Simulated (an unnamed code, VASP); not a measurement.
# ZnS: VASP beside the unnamed code

Aim: how closely do two programs agree when they are given the same cell, functional and k mesh? The cell is taken from a series of runs on this material, whose earlier steps may have relaxed, scaled, displaced or heated it; both programs get it as it stands.

Calculated with the unnamed code; plane waves, with VASP 6.6.1 beside it; PBE.

## (1) The starting structure

The structure is trigonal, space group R3m (No. 160). Conventional cell: a = 3.811 Å, b = 3.811 Å, c = 9.486 Å, α = 90.00°, β = 90.00°, γ = 120.00°. Nearest to S lie 4 Zn at 2.34 to 2.35 Å. Nearest to Zn lie 4 S at 2.34 to 2.35 Å. Farther neighbours and most contacts between anions are not listed.

## (2) VASP: zone-centre phonons, PBE, pair 1

Second derivatives magnify differences that forces hide, and they need a tight electronic threshold.

Lines of VASP's logs that name or quote its potential files are left out.

The input, INCAR:

```
SYSTEM = ZnS
PREC = Accurate
ENCUT = 500
EDIFF = 1E-08
NELM = 120
ISMEAR = 0
SIGMA = 0.01
LREAL = .FALSE.
ALGO = Normal
GGA = PE
NBANDS = 15
LORBIT = 11
LWAVE = .FALSE.
LCHARG = .FALSE.
ISIF = 2
IBRION = 8
LEPSILON = .TRUE.
LASPH = .TRUE.
GGA_COMPAT = .FALSE.
EFERMI = MIDGAP
KPAR = 2
```

The input, POSCAR:

```
ZnS
1.0
    0.0291118751      2.7237244250      2.7237244250
    2.7237244250      0.0291118751      2.7237244250
    2.7237244250      2.7237244250      0.0291118751
S Zn
1 1
Direct
    0.9990705867      0.9990705867      0.9990705867
    0.7509294133      0.7509294133      0.7509294133
```

The input, KPOINTS:

```
Automatic mesh
0
Gamma
12 12 12
0 0 0
```

The projector-augmented-wave data sets are S and Zn (PBE family, release 64).

Launch:

```sh
$ mpirun -np 2 vasp_std
```

Numbers of over 12 decimals in the logs are rounded to 6 here.

Output:

```text
[banner, memory and clock lines left out]
running    2 mpi-ranks, on    1 nodes
 distrk:  each k-point on    1 cores,    2 groups
 distr:  one band on    1 cores,    1 groups

 POSCAR found type information on POSCAR S Zn
 POSCAR found :  2 types and       2 ions
 LDA part: xc-table for (Slater+PW92), standard interpolation
 POSCAR, INCAR and KPOINTS ok, starting setup
 FFT: planning ... GRIDC
 FFT: planning ... GRID_SOFT
 FFT: planning ... GRID
 WAVECAR not read
 entering main loop
       N       E                     dE             d eps       ncg     rms          rms(c)
DAV:   1     0.807171252113E+02    0.80717E+02   -0.84306E+03  5670   0.137E+03
DAV:   2    -0.204171117147E+01   -0.82759E+02   -0.77313E+02  6412   0.262E+02
DAV:   3    -0.722263119823E+01   -0.51809E+01   -0.51551E+01  7084   0.627E+01
DAV:   4    -0.727492255825E+01   -0.52291E-01   -0.52275E-01  6909   0.661E+00
DAV:   5    -0.727553729123E+01   -0.61473E-03   -0.61472E-03  7266   0.687E-01    0.676E+00
DAV:   6    -0.686745655740E+01    0.40808E+00   -0.78852E-01  8664   0.318E+01    0.527E+00
DAV:   7    -0.684826256719E+01    0.19194E-01   -0.26557E-01  6552   0.480E+00    0.271E+00
DAV:   8    -0.684761870353E+01    0.64386E-03   -0.52992E-03  7018   0.826E-01    0.727E-01
DAV:   9    -0.684788469290E+01   -0.26599E-03   -0.12267E-03  6811   0.291E-01    0.953E-02
DAV:  10    -0.684805133270E+01   -0.16664E-03   -0.19981E-04  6630   0.136E-01    0.467E-02
DAV:  11    -0.684804796952E+01    0.33632E-05   -0.30869E-05  7147   0.816E-02    0.681E-03
DAV:  12    -0.684804877349E+01   -0.80397E-06   -0.38438E-06  7722   0.232E-02    0.396E-03
DAV:  13    -0.684804877955E+01   -0.60604E-08   -0.71233E-07  6553   0.966E-03    0.233E-03
DAV:  14    -0.684804876848E+01    0.11068E-07   -0.80635E-08  7399   0.248E-03    0.101E-03
DAV:  15    -0.684804877838E+01   -0.98976E-08   -0.34150E-09  4774   0.137E-03
   1 F= -.68480488E+01 E0= -.68480488E+01  d E =0.000000E+00
 Linear response reoptimize wavefunctions to high precision
DAV:   1    -0.684804878209E+01   -0.37121E-08   -0.33480E-09  6888   0.857E-04
DAV:   2    -0.684804878215E+01   -0.57526E-10   -0.50580E-10  3507   0.187E-04
 Linear response G [H, r] |phi>, progress :
  Direction:   1
       N       E                     dE             d eps       ncg     rms
RMM:   1    -0.486049742990E+02   -0.48605E+02    0.13315E+02  9540   0.700E+01
RMM:   2    -0.488560690378E+02   -0.25109E+00   -0.87195E+00  9923   0.245E+01
RMM:   3    -0.490781344220E+02   -0.22207E+00   -0.57007E-01 10682   0.563E+00
RMM:   4    -0.490849724706E+02   -0.68380E-02   -0.14665E-02 10881   0.113E+00
RMM:   5    -0.490858674265E+02   -0.89496E-03   -0.19981E-03 11221   0.268E-01
RMM:   6    -0.490858786286E+02   -0.11202E-04   -0.44286E-05 11237   0.720E-02
RMM:   7    -0.490858909895E+02   -0.12361E-04   -0.21738E-05 11370   0.207E-02
RMM:   8    -0.490858904688E+02    0.52062E-06    0.38520E-06 11485   0.659E-03
RMM:   9    -0.490858909583E+02   -0.48950E-06   -0.19781E-05 10685   0.224E-03
RMM:  10    -0.490858910494E+02   -0.91077E-07   -0.92145E-06  8558   0.975E-04
RMM:  11    -0.490858910397E+02    0.96887E-08   -0.21284E-05  7549   0.533E-04
RMM:  12    -0.490858910465E+02   -0.67434E-08    0.79805E-06  6621   0.408E-04
RMM:  13    -0.490858911379E+02   -0.91388E-07   -0.19527E-05  6006   0.359E-04
RMM:  14    -0.490858910173E+02    0.12051E-06    0.83195E-06  5449   0.347E-04
RMM:  15    -0.490858911088E+02   -0.91484E-07   -0.15327E-05  5020   0.342E-04
RMM:  16    -0.490858910013E+02    0.10756E-06    0.70487E-06  4690   0.339E-04
 Linear response G [H, r] |phi>, progress :
  Direction:   2
       N       E                     dE             d eps       ncg     rms
RMM:   1    -0.517998326962E+02   -0.51800E+02    0.82505E+01  9674   0.674E+01
RMM:   2    -0.521722790588E+02   -0.37245E+00   -0.80990E+00  9747   0.234E+01
RMM:   3    -0.523197079064E+02   -0.14743E+00   -0.47663E-01 10685   0.517E+00
RMM:   4    -0.523246480308E+02   -0.49401E-02   -0.14867E-02 10990   0.103E+00
RMM:   5    -0.523253466954E+02   -0.69866E-03   -0.40372E-03 11139   0.242E-01
RMM:   6    -0.523250427323E+02    0.30396E-03    0.49885E-04 11219   0.627E-02
RMM:   7    -0.523251067775E+02   -0.64045E-04   -0.44813E-05 11312   0.180E-02
RMM:   8    -0.523250932750E+02    0.13503E-04    0.10132E-04 11457   0.596E-03
RMM:   9    -0.523251031134E+02   -0.98384E-05   -0.11537E-05 10610   0.210E-03
RMM:  10    -0.523251025991E+02    0.51428E-06   -0.90251E-06  8550   0.960E-04
RMM:  11    -0.523251036715E+02   -0.10723E-05   -0.32667E-05  7223   0.524E-04
RMM:  12    -0.523251036713E+02    0.18015E-09   -0.44327E-05  6314   0.400E-04
RMM:  13    -0.523251038471E+02   -0.17576E-06   -0.49209E-05  5810   0.343E-04
RMM:  14    -0.523251037909E+02    0.56160E-07   -0.50615E-05  5506   0.326E-04
RMM:  15    -0.523251038670E+02   -0.76056E-07   -0.45377E-05  5056   0.321E-04
[...]
RMM:   4    -0.604427652557E+00   -0.69820E-05   -0.29069E-05 10445   0.271E-02
RMM:   5    -0.604427819674E+00   -0.16712E-06   -0.33030E-06 10556   0.675E-03
RMM:   6    -0.604427886445E+00   -0.66770E-07   -0.60141E-07 10479   0.197E-03
RMM:   7    -0.604427890208E+00   -0.37634E-08   -0.83308E-08  9536   0.661E-04
 change of polarisation eV/A/(eV/A) component  1 :     1.209     0.245     0.069
[...]
RMM:  10    -0.585742083282E+00   -0.12864E-04   -0.60289E-08 27451   0.573E-04    0.252E-04
RMM:  11    -0.585740032539E+00    0.20507E-05   -0.67337E-08 23865   0.309E-04    0.390E-05
RMM:  12    -0.585739281145E+00    0.75139E-06   -0.21653E-08 20409   0.784E-05    0.123E-05
RMM:  13    -0.585739499888E+00   -0.21874E-06   -0.93522E-09 12722   0.401E-05    0.547E-06
 change of polarisation eV/A/(eV/A) component  1 :     1.081     0.184    -0.170
 dielectric tensor                  component  1 :     5.920     0.835    -0.774
 Linear response to external field, progress :
  Direction:   2
       N       E                     dE             d eps       ncg     rms          rms(c)
RMM:   1    -0.552926405020E+00   -0.55293E+00   -0.21280E+00 19170   0.370E+00
RMM:   2    -0.582696372828E+00   -0.29770E-01   -0.14718E-02 25878   0.823E-01    0.147E+00
RMM:   3    -0.552860786356E+00    0.29836E-01   -0.27871E-02 25123   0.873E-01    0.791E-01
RMM:   4    -0.568541582302E+00   -0.15681E-01   -0.18871E-02 25682   0.745E-01    0.223E-01
RMM:   5    -0.584093985436E+00   -0.15552E-01   -0.11983E-03 24804   0.223E-01    0.539E-02
RMM:   6    -0.584372731875E+00   -0.27875E-03   -0.13985E-04 26107   0.682E-02    0.249E-02
RMM:   7    -0.585605077004E+00   -0.12323E-02   -0.21215E-05 25186   0.283E-02    0.386E-03
RMM:   8    -0.585746515350E+00   -0.14144E-03   -0.19899E-06 26737   0.688E-03    0.164E-03
RMM:   9    -0.585730014370E+00    0.16501E-04   -0.46432E-07 26421   0.250E-03    0.627E-04
RMM:  10    -0.585742943966E+00   -0.12930E-04   -0.15682E-07 27459   0.574E-04    0.252E-04
RMM:  11    -0.585740841212E+00    0.21028E-05   -0.35767E-08 23857   0.310E-04    0.398E-05
RMM:  12    -0.585740099010E+00    0.74220E-06   -0.19139E-09 20535   0.790E-05    0.125E-05
RMM:  13    -0.585740322840E+00   -0.22383E-06   -0.96894E-10 12648   0.400E-05    0.554E-06
 change of polarisation eV/A/(eV/A) component  2 :     0.118     1.081    -0.105
 dielectric tensor                  component  2 :     0.539     5.920    -0.477
 Linear response to external field, progress :
  Direction:   3
       N       E                     dE             d eps       ncg     rms          rms(c)
RMM:   1    -0.553144255370E+00   -0.55314E+00   -0.21302E+00 19166   0.370E+00
RMM:   2    -0.582689013760E+00   -0.29545E-01   -0.14714E-02 25872   0.823E-01    0.147E+00
RMM:   3    -0.552865701681E+00    0.29823E-01   -0.27925E-02 25121   0.873E-01    0.791E-01
RMM:   4    -0.568547662910E+00   -0.15682E-01   -0.18930E-02 25669   0.745E-01    0.223E-01
RMM:   5    -0.584093013609E+00   -0.15545E-01   -0.11948E-03 24802   0.223E-01    0.539E-02
RMM:   6    -0.584373132683E+00   -0.28012E-03   -0.14357E-04 26103   0.682E-02    0.250E-02
RMM:   7    -0.585605037891E+00   -0.12319E-02   -0.21074E-05 25163   0.283E-02    0.385E-03
RMM:   8    -0.585746177848E+00   -0.14114E-03   -0.10772E-06 26754   0.688E-03    0.164E-03
RMM:   9    -0.585729819880E+00    0.16358E-04   -0.48722E-07 26421   0.251E-03    0.628E-04
RMM:  10    -0.585742688955E+00   -0.12869E-04   -0.11592E-07 27464   0.573E-04    0.252E-04
RMM:  11    -0.585740638349E+00    0.20506E-05   -0.47939E-08 23848   0.309E-04    0.391E-05
RMM:  12    -0.585739889529E+00    0.74882E-06   -0.10503E-09 20432   0.786E-05    0.123E-05
RMM:  13    -0.585740105373E+00   -0.21584E-06    0.74186E-09 12699   0.401E-05    0.548E-06
 change of polarisation eV/A/(eV/A) component  3 :     0.183    -0.169     1.081
 dielectric tensor                  component  3 :     0.832    -0.771     5.920
 Linear response DOF=           2
 Linear response progress:
  Degree of freedom:   1/  2
       N       E                     dE             d eps       ncg     rms          rms(c)
RMM:   1    -0.107099243296E+00   -0.10710E+00    0.50310E-02 35783   0.221E+00
RMM:   2    -0.104751209688E+00    0.23480E-02   -0.47538E-03 23038   0.635E-01    0.162E-01
RMM:   3    -0.105224210074E+00   -0.47300E-03   -0.29112E-04 24715   0.135E-01    0.810E-02
RMM:   4    -0.105735567320E+00   -0.51136E-03   -0.53375E-05 25227   0.500E-02    0.163E-02
RMM:   5    -0.105782917630E+00   -0.47350E-04   -0.41483E-06 26075   0.137E-02    0.962E-03
RMM:   6    -0.105769807736E+00    0.13110E-04   -0.49247E-07 25593   0.384E-03    0.511E-03
RMM:   7    -0.105773701918E+00   -0.38942E-05   -0.11491E-07 24624   0.151E-03    0.374E-04
RMM:   8    -0.105773100585E+00    0.60133E-06   -0.21906E-08 26636   0.374E-04    0.699E-05
RMM:   9    -0.105772479481E+00    0.62110E-06   -0.94495E-11 25288   0.144E-04    0.557E-05
RMM:  10    -0.105772759836E+00   -0.28035E-06   -0.30126E-09 26655   0.492E-05    0.124E-05
RMM:  11    -0.105772825244E+00   -0.65409E-07    0.31479E-09 26760   0.198E-05    0.968E-06
RMM:  12    -0.105772815769E+00    0.94748E-08    0.46214E-09 24572   0.654E-06    0.985E-07
 first order change of Fermi-energy  -0.25646E+00
 force on displaced ion       1 direction 1 :  -5.661   0.052   0.052
 Born effective charge ion    1 direction 1 :  -2.017  -0.014  -0.014
 Linear response progress:
  Degree of freedom:   2/  2
       N       E                     dE             d eps       ncg     rms          rms(c)
RMM:   1    -0.211496220784E+00   -0.21150E+00   -0.90955E-03 20100   0.206E+00
RMM:   2    -0.209692477887E+00    0.18037E-02   -0.27691E-03 22957   0.417E-01    0.112E-01
RMM:   3    -0.209414138821E+00    0.27834E-03   -0.54854E-05 27066   0.614E-02    0.660E-02
RMM:   4    -0.209017599583E+00    0.39654E-03   -0.13493E-05 26458   0.294E-02    0.295E-03
RMM:   5    -0.209005216149E+00    0.12383E-04   -0.53636E-07 28102   0.398E-03    0.161E-03
RMM:   6    -0.209005179974E+00    0.36175E-07   -0.14920E-07 26952   0.232E-03    0.364E-04
RMM:   7    -0.209004963903E+00    0.21607E-06   -0.31910E-08 28444   0.419E-04    0.121E-04
RMM:   8    -0.209004589467E+00    0.37444E-06   -0.11805E-08 27488   0.267E-04    0.415E-05
RMM:   9    -0.209004444966E+00    0.14450E-06   -0.17301E-09 28349   0.733E-05    0.772E-06
RMM:  10    -0.209004484394E+00   -0.39428E-07   -0.27311E-10 28788   0.188E-05    0.383E-06
RMM:  11    -0.209004504966E+00   -0.20572E-07    0.40130E-10 27485   0.108E-05    0.709E-07
RMM:  12    -0.209004504601E+00    0.36472E-09   -0.57481E-11 18978   0.425E-06    0.334E-07
 first order change of Fermi-energy   0.25703E+00
 force on displaced ion       2 direction 1 :  -5.670   0.063   0.063
 Born effective charge ion    2 direction 1 :   2.017   0.014   0.014
 Born effective charges drift removed
 Linear response finished
```

Parts of OUTCAR (step 2):

```text
ion  position               nearest neighbor table
   1  0.999  0.999  0.999-   2 2.34   2 2.34   2 2.34   2 2.35
   2  0.751  0.751  0.751-   1 2.34   1 2.34   1 2.34   1 2.35

  LATTYP: Found a trigonal (rhomboedric) cell.
 ALAT       =     3.8520380304
 COS(alpha) =     0.5106590915

 Subroutine GETGRP returns: Found  6 space group operations
 (whereof  6 operations were pure point group operations)

The static configuration has the point symmetry C_3v.

 Found    189 irreducible k-points:

   k-points           NKPTS =    189   k-points in BZ     NKDIM =    189   number of bands    NBANDS=     15

   dimension x,y,z NGX =    28 NGY =   28 NGZ =   28
   dimension x,y,z NGXF=    56 NGYF=   56 NGZF=   56

   ENCUT  =  500.0 eV  36.75 Ry    6.06 a.u.   7.02  7.02  7.02*2*pi/ulx,y,z

   NELECT =      18.0000    total number of electrons

 k-points in reciprocal lattice and weights: Automatic mesh
   0.00000000  0.00000000  0.00000000       0.001
   0.08333333  0.00000000 -0.00000000       0.003
   0.16666667 -0.00000000 -0.00000000       0.003
   0.25000000  0.00000000  0.00000000       0.003
   0.33333333 -0.00000000 -0.00000000       0.003
   0.41666667  0.00000000 -0.00000000       0.003
   0.50000000  0.00000000  0.00000000       0.002
   0.08333333  0.08333333 -0.00000000       0.003
   0.16666667  0.08333333  0.00000000       0.007
[...]
-0.41666667  0.50000000  0.41666667       0.003
   0.50000000  0.50000000  0.50000000       0.001

 average (electrostatic) potential at core
       1 -88.6328       2 -36.3112

  Total        0.2860914      0.2860914      0.2860914     -0.1250124     -0.1250124     -0.1250124
  in kB       11.5269628     11.5269628     11.5269628     -5.0368975     -5.0368975     -5.0368975
  external PRESSURE =      11.5269628 kB  Pullay stress =       0.0000000 kB

  energy-cutoff  :      500.00
  volume of cell :       39.76
      direct lattice vectors                 reciprocal lattice vectors
     0.029111875  2.723724425  2.723724425    -0.186541795  0.184569072  0.184569072
     2.723724425  0.029111875  2.723724425     0.184569072 -0.186541795  0.184569072
     2.723724425  2.723724425  0.029111875     0.184569072  0.184569072 -0.186541795

 POSITION                                       TOTAL-FORCE (eV/Angst)
 -----------------------------------------------------------------------------------
      5.47147      5.47147      5.47147        -0.000704     -0.000704     -0.000704
      4.11251      4.11251      4.11251         0.000704      0.000704      0.000704
 -----------------------------------------------------------------------------------
    total drift:                                0.000503      0.000503      0.000503

 MACROSCOPIC STATIC DIELECTRIC TENSOR (including local field effects in DFT)
 ------------------------------------------------------
           5.920083     0.030623     0.030623
           0.030623     5.920083     0.030623
           0.030623     0.030623     5.920083
 ------------------------------------------------------

 PIEZOELECTRIC TENSOR (including local field effects)  for field in x, y, z        (C/m^2)
          XX          YY          ZZ          XY          YZ          ZX
  --------------------------------------------------------------------------------
  x     0.01759    -0.01106    -0.01106    -0.00129    -0.68762    -0.00129
  y    -0.01106     0.01759    -0.01106    -0.00129    -0.00129    -0.68762
  z    -0.01106    -0.01106     0.01759    -0.68762    -0.00129    -0.00129

 BORN EFFECTIVE CHARGES (including local field effects) (in |e|, cummulative output)
 ---------------------------------------------------------------------------------
 ion    1
    1    -2.01724    -0.01451    -0.01451
    2    -0.01451    -2.01724    -0.01451
    3    -0.01451    -0.01451    -2.01724
 ion    2
    1     2.01724     0.01451     0.01451
    2     0.01451     2.01724     0.01451
    3     0.01451     0.01451     2.01724

 Eigenvectors and eigenvalues of the dynamical matrix
 ----------------------------------------------------

   1 f  =    8.060113 THz    50.643186 2PiTHz  268.856444 cm-1    33.333936 meV
             X         Y         Z           dx          dy          dz
      5.471471  5.471471  5.471471     0.478386   -0.643492    0.165106
      4.112511  4.112511  4.112511    -0.335588    0.451410   -0.115822

   2 f  =    8.060113 THz    50.643186 2PiTHz  268.856444 cm-1    33.333936 meV
             X         Y         Z           dx          dy          dz
      5.471471  5.471471  5.471471    -0.466844   -0.180872    0.647717
      4.112511  4.112511  4.112511     0.327491    0.126882   -0.454373

   3 f  =    7.942409 THz    49.903625 2PiTHz  264.930235 cm-1    32.847148 meV
             X         Y         Z           dx          dy          dz
      5.471471  5.471471  5.471471     0.473102    0.473102    0.473102
      4.112511  4.112511  4.112511    -0.330920   -0.330920   -0.330920

   4 f/i=    0.004281 THz     0.026901 2PiTHz    0.142812 cm-1     0.017706 meV
             X         Y         Z           dx          dy          dz
      5.471471  5.471471  5.471471     0.330920    0.330920    0.330920
      4.112511  4.112511  4.112511     0.473102    0.473102    0.473102

   5 f/i=    0.006636 THz     0.041698 2PiTHz    0.221369 cm-1     0.027446 meV
             X         Y         Z           dx          dy          dz
      5.471471  5.471471  5.471471    -0.328789   -0.125132    0.453921
      4.112511  4.112511  4.112511    -0.468694   -0.178379    0.647072

   6 f/i=    0.006636 THz     0.041698 2PiTHz    0.221369 cm-1     0.027446 meV
             X         Y         Z           dx          dy          dz
      5.471471  5.471471  5.471471     0.334317   -0.451898    0.117581
      4.112511  4.112511  4.112511     0.476574   -0.644188    0.167614

 MACROSCOPIC STATIC DIELECTRIC TENSOR IONIC CONTRIBUTION
 ------------------------------------------------------
           3.270473     0.080983     0.080983
           0.080983     3.270473     0.080983
           0.080983     0.080983     3.270473
 ------------------------------------------------------

 ELASTIC MODULI CONTR FROM IONIC RELAXATION (kBar)
 Direction    XX          YY          ZZ          XY          YZ          ZX
 --------------------------------------------------------------------------------
 XX          -0.9676     -0.9666     -0.9666      7.4946      7.9574      7.5198
 YY          -0.9666     -0.9676     -0.9666      7.5198      7.4946      7.9574
 ZZ          -0.9666     -0.9666     -0.9676      7.9574      7.5198      7.4946
 XY           7.4946      7.5198      7.9574   -197.5416      7.8132      7.8132
 YZ           7.9574      7.4946      7.5198      7.8132   -197.5416      7.8132
 ZX           7.5198      7.9574      7.4946      7.8132      7.8132   -197.5416
 --------------------------------------------------------------------------------

 PIEZOELECTRIC TENSOR IONIC CONTR  for field in x, y, z        (C/m^2)
          XX          YY          ZZ          XY          YZ          ZX
  --------------------------------------------------------------------------------
  x    -0.03241    -0.03074    -0.03074    -0.02705     0.75493     0.01566
  y    -0.03074    -0.03241    -0.03074     0.01566    -0.02705     0.75493
  z    -0.03074    -0.03074    -0.03241     0.75493     0.01566    -0.02705
```

(Continued in part 2 of 2.)

[Lines on the potential files, build, host, timing and source positions are cut from VASP's logs without a mark.]

[Logs are printed without paths, hosts, clocks, repeated set-up lines and the standing remarks that a program may print on its own settings, such as how far it seeks lower states.]

[Hosts, paths, dates, database ids (printed as entryN), source tags and the programs' standing remarks are cut or masked in the printed files.]

[VASP runs that did not converge can be left out without a line of their own.]
